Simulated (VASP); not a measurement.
Here is a VASP 6.6.1 calculation.

INCAR

```
SYSTEM = TaW
PREC     = Accurate       ! precision mode
ENCUT    = 520            ! plane-wave cutoff, eV
EDIFF    = 1E-6           ! SCF threshold, eV
ISMEAR   = -1             ! smearing method
SIGMA    = 0.05           ! smearing width, eV
LREAL    = .False.        ! projectors in reciprocal space
LASPH    = .True.         ! aspherical terms in the spheres
NELM     = 80             ! most SCF steps
ALGO     = Normal         ! electronic algorithm
ISIF     = 2              ! what is computed and relaxed
LWAVE    = .False.        ! write WAVECAR
LCHARG   = .False.        ! write CHGCAR
LDIPOL   = .True.       
IDIPOL   = 3            
DIPOL    = 0.5 0.5 0.500
GGA      = RP             ! functional
IBRION   = 2              ! ionic algorithm
NSW      = 40             ! ionic steps
EDIFFG   = -0.01          ! ionic threshold
```

File KPOINTS:

```
regular mesh
0
Gamma
  7 7 1
  0 0 0
```

Contents of POSCAR:

```
TaW
1.0
    2.8156310853      0.0000000000      0.0000000000
   -0.9649541523      2.6451166123      0.0000000000
    0.0000000000      0.0000000000     26.3034960250
W Ta
3 3
Selective dynamics
Direct
    0.5000000000      0.5000000000      0.2851332003  F F F
    0.5000000000      0.5000000000      0.4570266401  F F F
    0.5000000000      0.5000000000      0.6289200798  T T T
    0.0000000000      0.0000000000      0.3710799202  F F F
    0.0000000000      0.0000000000      0.5429733599  T T T
    0.0000000000      0.0000000000      0.7148667997  T T T
```

Potentials or basis: VASP PAW PBE potentials, release 64 (W_sv, Ta_pv).

Run with:

```sh
$ cat potpaw_PBE.64/W_sv/POTCAR potpaw_PBE.64/Ta_pv/POTCAR > POTCAR
$ mpirun -np 1 vasp_std > vasp.out
```

Problem. Estimate the energy gained by relaxing.

Solution. 2.9 meV/atom.

Problem. What does it give for the band gap on the k mesh?

Solution. None (metal or under the smearing width).

Final structure:
```yaml
crystal:
  lattice:
    - [2.81563, 0.00000, 0.00000]
    - [-0.96495, 2.64512, 0.00000]
    - [0.00000, 0.00000, 26.30350]
  atoms:
    - { symbol: W, position: [0.50000, 0.50000, 0.28513] }
    - { symbol: W, position: [0.50000, 0.50000, 0.45703] }
    - { symbol: W, position: [0.50000, 0.50000, 0.63257] }
    - { symbol: Ta, position: [0.00000, 0.00000, 0.37108] }
    - { symbol: Ta, position: [0.00000, 0.00000, 0.54440] }
    - { symbol: Ta, position: [0.00000, 0.00000, 0.71814] }
```

 Spin-orbit coupling is left out, which matters for the levels of Ta, W.

The RPBE relaxation behind this (6 atoms in its input) took 15 min (wall time) on one MPI rank of Intel Xeon Platinum 8559C (Emerald Rapids). The host was shared with other jobs, which can slow a run.
